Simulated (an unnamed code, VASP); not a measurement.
# AlPt3C: VASP beside the unnamed code, part 2 of 2

Aim: how closely do two programs agree when they are given the same cell, functional and k mesh? The cell is taken from a series of runs on this material, whose earlier steps may have relaxed, scaled, displaced or heated it; both programs get it as it stands.

VASP 6.6.1 and the unnamed code.

So far. Step 2 (VASP: single point, PBEsol, pair 1): The run ends at a pressure of 0.04 GPa, with forces up to 1.1 eV/Å. Step 3 (unnamed code: single point, PBEsol, pair 1): The run ends at a pressure of -0.15 GPa, with forces up to 1.1 eV/Å.

### 5. VASP: single point, PBEsol, pair 2

Level of this step: PBEsol; plane waves and PAW (Al, Pt, C) (VASP).

With cell and atoms fixed, the geometry can't cause a difference; cores, projectors, grids and the points listed under the comparison can.

Input file INCAR:

```
SYSTEM = AlPt3C
PREC = Accurate
ENCUT = 600
EDIFF = 1E-06
NELM = 120
ISMEAR = 1
SIGMA = 0.2
LREAL = .FALSE.
ALGO = Normal
GGA = PS
NBANDS = 47
LASPH = .TRUE.
LORBIT = 11
LWAVE = .FALSE.
LCHARG = .FALSE.
ISIF = 2
GGA_COMPAT = .FALSE.
KPAR = 2
```

Input file POSCAR:

```
AlPt3C
1.0
   -4.1327502067      0.0000000000      0.0000000000
    0.0000000000     -4.1327502067     -4.1327502067
    0.0000000000     -4.1327502067      4.1327502067
Al Pt C
2 6 2
Direct
    0.0000000000      0.0000000000      0.0000000000
    0.0000000000      0.5000000000      0.5000000000
    0.0000000000      0.0000000000      0.5000000000
    0.0000000000      0.5000000000      0.0000000000
    0.5532333166      0.2500000000      0.7500000000
    0.4467666834      0.7500000000      0.2500000000
    0.4467666834      0.2500000000      0.2500000000
    0.5532333166      0.7500000000      0.7500000000
    0.5000000000      0.0000000000      0.5000000000
    0.5000000000      0.5000000000      0.0000000000
```

Input file KPOINTS:

```
Automatic mesh
0
Gamma
10 6 6
0 0 0
```

PAW data sets: Al, Pt and C (PBE family, release 64).

Run with:

```bash
$ mpirun -np 2 vasp_std
```

Numbers of over 12 decimals in the logs are rounded to 6 here.

The log of the run:

```text
[banner, memory and clock lines left out]
running    2 mpi-ranks, on    1 nodes
[...]
[... a notice as in an earlier step ...]

 LDA part: xc-table for (Slater+PW92), standard interpolation
 POSCAR, INCAR and KPOINTS ok, starting setup
[...]
entering main loop
       N       E                     dE             d eps       ncg     rms          rms(c)
DAV:   1     0.461620569752E+03    0.46162E+03   -0.39177E+04  9024   0.165E+03
DAV:   2    -0.439309511019E+02   -0.50555E+03   -0.47976E+03  9772   0.330E+02
DAV:   3    -0.724770246219E+02   -0.28546E+02   -0.27563E+02 11261   0.692E+01
DAV:   4    -0.731386666623E+02   -0.66164E+00   -0.65979E+00 10304   0.113E+01
[...]
DAV:  12    -0.681116111777E+02    0.54746E-05   -0.20712E-04 10112   0.654E-02    0.220E-02
DAV:  13    -0.681116085660E+02    0.26116E-05   -0.13735E-05 10245   0.155E-02    0.105E-02
DAV:  14    -0.681116092896E+02   -0.72357E-06   -0.76262E-07  5872   0.429E-03
   1 F= -.68111609E+02 E0= -.68110280E+02  d E =-.398644E-02
```

From OUTCAR (step 5):

```text
  Total        1.9391487     -0.8068270     -0.8068270      0.0000000      0.6980061      0.0000000
  in kB       22.0076782     -9.1567964     -9.1567964      0.0000000      7.9217725      0.0000000
  external PRESSURE =       1.2313618 kB  Pullay stress =       0.0000000 kB

 POSITION                                       TOTAL-FORCE (eV/Angst)
 -----------------------------------------------------------------------------------
      0.00000      0.00000      0.00000         0.000000      0.000000      0.000000
      0.00000     -4.13275      0.00000         0.000000      0.000000      0.000000
      0.00000     -2.06638      2.06638         0.000000      0.000000      0.000000
      0.00000     -2.06638     -2.06638         0.000000      0.000000      0.000000
     -2.28638     -4.13275      2.06638        -1.166467      0.000000     -0.000000
     -1.84638     -4.13275     -2.06638         1.166467     -0.000000      0.000000
     -1.84638     -2.06638      0.00000         1.166467      0.000000     -0.000000
     -2.28638     -6.19913      0.00000        -1.166467      0.000000      0.000000
     -2.06638     -2.06638      2.06638         0.000000      0.000000      0.000000
     -2.06638     -2.06638     -2.06638         0.000000      0.000000      0.000000
 -----------------------------------------------------------------------------------
    total drift:                                0.000000     -0.000000     -0.000000

  FREE ENERGIE OF THE ION-ELECTRON SYSTEM (eV)
  ---------------------------------------------------
  free  energy   TOTEN  =       -68.1116092896 eV

  energy  without entropy=      -68.1076228508  energy(sigma->0) =      -68.11028048

[... 2 parts as in an earlier step ...]

[... 1 further part left out ...]
[key lines of the parts left out:]
E-fermi :  10.2884
```

The run ends at a pressure of 0.12 GPa, with forces up to 1.2 eV/Å.

### 6. The unnamed code: single point, PBEsol, pair 2

The same cell, functional, mesh and smearing now go to the unnamed code, which takes its cutoff from its data sets.

The cell is taken from a series of runs on this material, whose earlier steps may have relaxed, scaled, displaced or heated it; both programs get it as it stands.

Input file input.yaml:

```yaml
crystal:
  lattice:
    - [-4.1327502067, 0.0, 0.0]
    - [0.0, -4.1327502067, -4.1327502067]
    - [0.0, -4.1327502067, 4.1327502067]
  atoms:
    - { symbol: Al, position: [1.0, 1.0, 0.0] }
    - { symbol: Al, position: [1.0, 0.5, 0.5] }
    - { symbol: Pt, position: [0.0, 0.0, 0.5] }
    - { symbol: Pt, position: [0.0, 0.5, 0.0] }
    - { symbol: Pt, position: [0.5532333166, 0.25, 0.75] }
    - { symbol: Pt, position: [0.4467666834, 0.75, 0.25] }
    - { symbol: Pt, position: [0.4467666834, 0.25, 0.25] }
    - { symbol: Pt, position: [0.5532333166, 0.75, 0.75] }
    - { symbol: C, position: [0.5, 0.0, 0.5] }
    - { symbol: C, position: [0.5, 0.5, 0.0] }
kpoints:
  mp_grid: { grid: [10, 6, 6] }
hamiltonian:
  xc: pbesol
  pseudopotentials: { kind: paw, paw: { folder: soft_1 }, xc_functional: pbe }
scf:
  occupations: { method: methfessel_paxton, width: 0.2 }
output:
  forces: true
  stress: true
  eigenvalues: true
```

Run with:

```bash
$ dft run input.yaml --threads 4 --pin off --max-ram 10240MiB --backend cpu --events-out ev --progress --plain --runs-dir out
```

The log of the run:

```text
[...]
Crystal: 10 atoms, lattice volume = 141.172 Å³
Basis set: ecut = 420 eV, 2729 PW (Γ), exchange–correlation on 60×80×80 points (8 copies of the dense FFT grid, shifted against one another)
Bands: 74, of which v1, the nominal top of the filled ones, is band 61 counted from 1 (60 counted from 0)
Symmetry: 8 space group operations
[...]
k-points: 96 of 360
[...]
k-point 0: bands = [... 57 lower, 17.1268, 17.3086, 17.4096, 17.5303, 17.8426, 18.4426, 19.8206, 19.8643, ... 9 higher]
  k-point 1: bands = [... 57 lower, 17.1377, 17.3168, 17.4677, 17.8518, 17.8558, 18.3456, 19.6938, 19.9801, ... 9 higher]
  k-point 2: bands = [... 57 lower, 17.0555, 17.4700, 17.7499, 17.8703, 18.1510, 18.4916, 19.2047, 20.2928, ... 9 higher]
  k-point 95: bands = [... 57 lower, 16.6086, 17.5040, 17.5040, 17.7610, 17.7610, 19.8833, 19.8833, 20.2803, ... 9 higher]
[key lines of the parts left out:]
SCF converged after 8 iterations
Free energy (F): -75853.624754 eV
Fermi energy:    18.330984 eV
P = ⅓ Tr σ = -0.0475 GPa (-0.475 kbar)
```

Elapsed: 8.3 s, on 4 threads of Intel Xeon Platinum 8488C (Sapphire Rapids), shared host; peak memory 1.1 GiB.

The run ends at a pressure of -0.05 GPa, with forces up to 1.2 eV/Å.

### 7. Differences

What differs besides the data sets and the points named for the pairs above, as far as they apply: the data sets hold 122 valence electrons in the unnamed code (on its PAW soft_1 files) and 74 in VASP. Total energies have different zeros and are not compared.

Compared:

```
      quantity  unnamed  VASP  difference
pressure (GPa)   -0.05  0.12       -0.17
```

Forces (eV/Å; atoms numbered as in POSCAR):

```
atom       unnamed x, y, z          VASP x, y, z
 Al1   0.000, 0.000, 0.000   0.000, 0.000, 0.000
 Al2   0.000, 0.000, 0.000   0.000, 0.000, 0.000
 Pt3   0.000, 0.000, 0.000   0.000, 0.000, 0.000
 Pt4   0.000, 0.000, 0.000   0.000, 0.000, 0.000
 Pt5  -1.160, 0.000, 0.000  -1.166, 0.000, 0.000
 Pt6   1.160, 0.000, 0.000   1.166, 0.000, 0.000
 Pt7   1.160, 0.000, 0.000   1.166, 0.000, 0.000
 Pt8  -1.160, 0.000, 0.000  -1.166, 0.000, 0.000
  C9   0.000, 0.000, 0.000   0.000, 0.000, 0.000
 C10   0.000, 0.000, 0.000   0.000, 0.000, 0.000
```

The forces differ by 2.3 meV/Å r.m.s., which is 0.5 % of the r.m.s. force of 0.426 eV/Å (both taken over all components).

### 8. VASP: single point, PBEsol, pair 3

A single point takes one fixed geometry, so differences don't come from the geometry; what else differs is listed under the comparison.

INCAR is that of step 5.

Edit POSCAR of step 5 so:

```diff
@@ -12,6 +12,6 @@
     0.0000000000      0.5000000000      0.0000000000
-    0.5532333166      0.2500000000      0.7500000000
-    0.4467666834      0.7500000000      0.2500000000
-    0.4467666834      0.2500000000      0.2500000000
-    0.5532333166      0.7500000000      0.7500000000
+    0.5774302786      0.2500000000      0.7500000000
+    0.4225697214      0.7500000000      0.2500000000
+    0.4225697214      0.2500000000      0.2500000000
+    0.5774302786      0.7500000000      0.7500000000
     0.5000000000      0.0000000000      0.5000000000
```

KPOINTS is that of step 5.

Run with:

```bash
$ mpirun -np 2 vasp_std
```

The log of the run:

```text
[... set-up lines as in an earlier step ...]
 entering main loop
       N       E                     dE             d eps       ncg     rms          rms(c)
DAV:   1     0.462438291059E+03    0.46244E+03   -0.39194E+04  9024   0.165E+03
DAV:   2    -0.442496201677E+02   -0.50669E+03   -0.48047E+03  9756   0.330E+02
DAV:   3    -0.729647740361E+02   -0.28715E+02   -0.27784E+02 11225   0.694E+01
DAV:   4    -0.736332177070E+02   -0.66844E+00   -0.66636E+00 10368   0.113E+01
[...]
DAV:  12    -0.684990235170E+02    0.98586E-05   -0.26469E-04 10516   0.765E-02    0.235E-02
DAV:  13    -0.684990190562E+02    0.44608E-05   -0.25519E-05 10553   0.210E-02    0.824E-03
DAV:  14    -0.684990196441E+02   -0.58795E-06   -0.16369E-06  6035   0.711E-03
   1 F= -.68499020E+02 E0= -.68496271E+02  d E =-.824732E-02
```

From OUTCAR (step 8):

```text
  Total        4.2093586     -0.8530846     -0.8530846     -0.0000000      1.3657402     -0.0000000
  in kB       47.7726177     -9.6817804     -9.6817804     -0.0000000     15.4999821     -0.0000000
  external PRESSURE =       9.4696856 kB  Pullay stress =       0.0000000 kB

 POSITION                                       TOTAL-FORCE (eV/Angst)
 -----------------------------------------------------------------------------------
      0.00000      0.00000      0.00000        -0.000000      0.000000     -0.000000
      0.00000     -4.13275      0.00000        -0.000000      0.000000     -0.000000
      0.00000     -2.06638      2.06638        -0.000000      0.000000     -0.000000
      0.00000     -2.06638     -2.06638        -0.000000      0.000000     -0.000000
     -2.38638     -4.13275      2.06638        -0.681602     -0.000000      0.000000
     -1.74638     -4.13275     -2.06638         0.681602     -0.000000     -0.000000
     -1.74638     -2.06638      0.00000         0.681602      0.000000      0.000000
     -2.38638     -6.19913      0.00000        -0.681602      0.000000      0.000000
     -2.06638     -2.06638      2.06638        -0.000000      0.000000     -0.000000
     -2.06638     -2.06638     -2.06638        -0.000000      0.000000     -0.000000
 -----------------------------------------------------------------------------------
    total drift:                                0.000000     -0.000000      0.000000

  FREE ENERGIE OF THE ION-ELECTRON SYSTEM (eV)
  ---------------------------------------------------
  free  energy   TOTEN  =       -68.4990196441 eV

  energy  without entropy=      -68.4907723282  energy(sigma->0) =      -68.49627054

[... 2 parts as in an earlier step ...]

[... 1 further part left out ...]
[key lines of the parts left out:]
E-fermi :  10.2245
```

The run ends at a pressure of 0.95 GPa, with forces up to 0.68 eV/Å.

### 9. The unnamed code: single point, PBEsol, pair 3

The same cell, functional, mesh and smearing now go to the unnamed code, which takes its cutoff from its data sets.

The cell is taken from a series of runs on this material, whose earlier steps may have relaxed, scaled, displaced or heated it; both programs get it as it stands.

input.yaml, the sections that differ from step 6:

```yaml
crystal:
  lattice:
    - [-4.1327502067, 0.0, 0.0]
    - [0.0, -4.1327502067, -4.1327502067]
    - [0.0, -4.1327502067, 4.1327502067]
  atoms:
    - { symbol: Al, position: [1.0, 1.0, 0.0] }
    - { symbol: Al, position: [1.0, 0.5, 0.5] }
    - { symbol: Pt, position: [0.0, 0.0, 0.5] }
    - { symbol: Pt, position: [0.0, 0.5, 0.0] }
    - { symbol: Pt, position: [0.5774302786, 0.25, 0.75] }
    - { symbol: Pt, position: [0.4225697214, 0.75, 0.25] }
    - { symbol: Pt, position: [0.4225697214, 0.25, 0.25] }
    - { symbol: Pt, position: [0.5774302786, 0.75, 0.75] }
    - { symbol: C, position: [0.5, 0.0, 0.5] }
    - { symbol: C, position: [0.5, 0.5, 0.0] }
# kpoints, hamiltonian, scf, output: as in step 6
```

Run with:

```bash
$ dft run input.yaml --threads 4 --pin off --max-ram 10240MiB --backend cpu --events-out ev --progress --plain --runs-dir out
```

The log of the run:

```text
[...]
Crystal: 10 atoms, lattice volume = 141.172 Å³
Basis set: ecut = 420 eV, 2729 PW (Γ), exchange–correlation on 60×80×80 points (8 copies of the dense FFT grid, shifted against one another)
Bands: 74, of which v1, the nominal top of the filled ones, is band 61 counted from 1 (60 counted from 0)
Symmetry: 8 space group operations
[...]
k-points: 96 of 360
[...]
k-point 0: bands = [... 57 lower, 16.9310, 17.2448, 17.2705, 17.4657, 17.7900, 17.9925, 20.1300, 20.2225, ... 9 higher]
  k-point 1: bands = [... 57 lower, 16.9231, 17.3540, 17.4211, 17.6365, 17.7986, 17.9224, 19.8055, 20.2770, ... 9 higher]
  k-point 2: bands = [... 57 lower, 17.0462, 17.1781, 17.7000, 17.7550, 17.8163, 18.4149, 19.3119, 20.3596, ... 9 higher]
  k-point 95: bands = [... 57 lower, 16.5874, 17.2713, 17.2713, 17.6468, 17.6468, 20.1372, 20.1372, 20.3103, ... 9 higher]
[key lines of the parts left out:]
SCF converged after 8 iterations
Free energy (F): -75854.008693 eV
Fermi energy:    18.264562 eV
P = ⅓ Tr σ = 0.8089 GPa (8.089 kbar)
```

Wall time 8.5 s (4 threads of Intel Xeon Platinum 8488C (Sapphire Rapids), shared host); peak memory 1.1 GiB.

The run ends at a pressure of 0.81 GPa, with forces up to 0.67 eV/Å.

### 10. Differences

What differs besides the data sets and the points named for the pairs above, as far as they apply: the data sets hold 122 valence electrons in the unnamed code (on its PAW soft_1 files) and 74 in VASP. Total energies have different zeros and are not compared.

The two programs side by side:

```
      quantity  unnamed  VASP  difference
pressure (GPa)    0.81  0.95       -0.14
```

Forces (eV/Å; atoms numbered as in POSCAR):

```
atom       unnamed x, y, z          VASP x, y, z
 Al1   0.000, 0.000, 0.000   0.000, 0.000, 0.000
 Al2   0.000, 0.000, 0.000   0.000, 0.000, 0.000
 Pt3   0.000, 0.000, 0.000   0.000, 0.000, 0.000
 Pt4   0.000, 0.000, 0.000   0.000, 0.000, 0.000
 Pt5  -0.672, 0.000, 0.000  -0.682, 0.000, 0.000
 Pt6   0.672, 0.000, 0.000   0.682, 0.000, 0.000
 Pt7   0.672, 0.000, 0.000   0.682, 0.000, 0.000
 Pt8  -0.672, 0.000, 0.000  -0.682, 0.000, 0.000
  C9   0.000, 0.000, 0.000   0.000, 0.000, 0.000
 C10   0.000, 0.000, 0.000   0.000, 0.000, 0.000
```

The forces differ by 3.6 meV/Å r.m.s., which is 1.4 % of the r.m.s. force of 0.249 eV/Å (both taken over all components).

### 11. Summary of results

```json
{"r.m.s. force difference (single point, PBEsol, pair 1)": "0.33 % of the r.m.s. force", "r.m.s. force difference (single point, PBEsol, pair 2)": "0.55 % of the r.m.s. force", "r.m.s. force difference (single point, PBEsol, pair 3)": "1.4 % of the r.m.s. force"}
```

What this shows: The r.m.s. force difference is 1.4 % of the r.m.s. force (single point, PBEsol, pair 3), within the 3 % picked in this series as the mark of a large difference. The data sets hold unlike numbers of valence electrons (122 in the unnamed code and 74 in VASP), so part of the differences may come from the potentials. 2 further pairs of this series are not shown here. How closely two codes agree says nothing of how well the functional describes the real material.

[Lines on the potential files, build, host, timing and source positions are cut from VASP's logs without a mark.]

[Logs are printed without paths, hosts, clocks, repeated set-up lines and the standing remarks that a program may print on its own settings, such as how far it seeks lower states.]

[Hosts, paths, dates, database ids (printed as entryN), source tags and the programs' standing remarks are cut or masked in the printed files.]

[VASP runs that did not converge can be left out without a line of their own.]
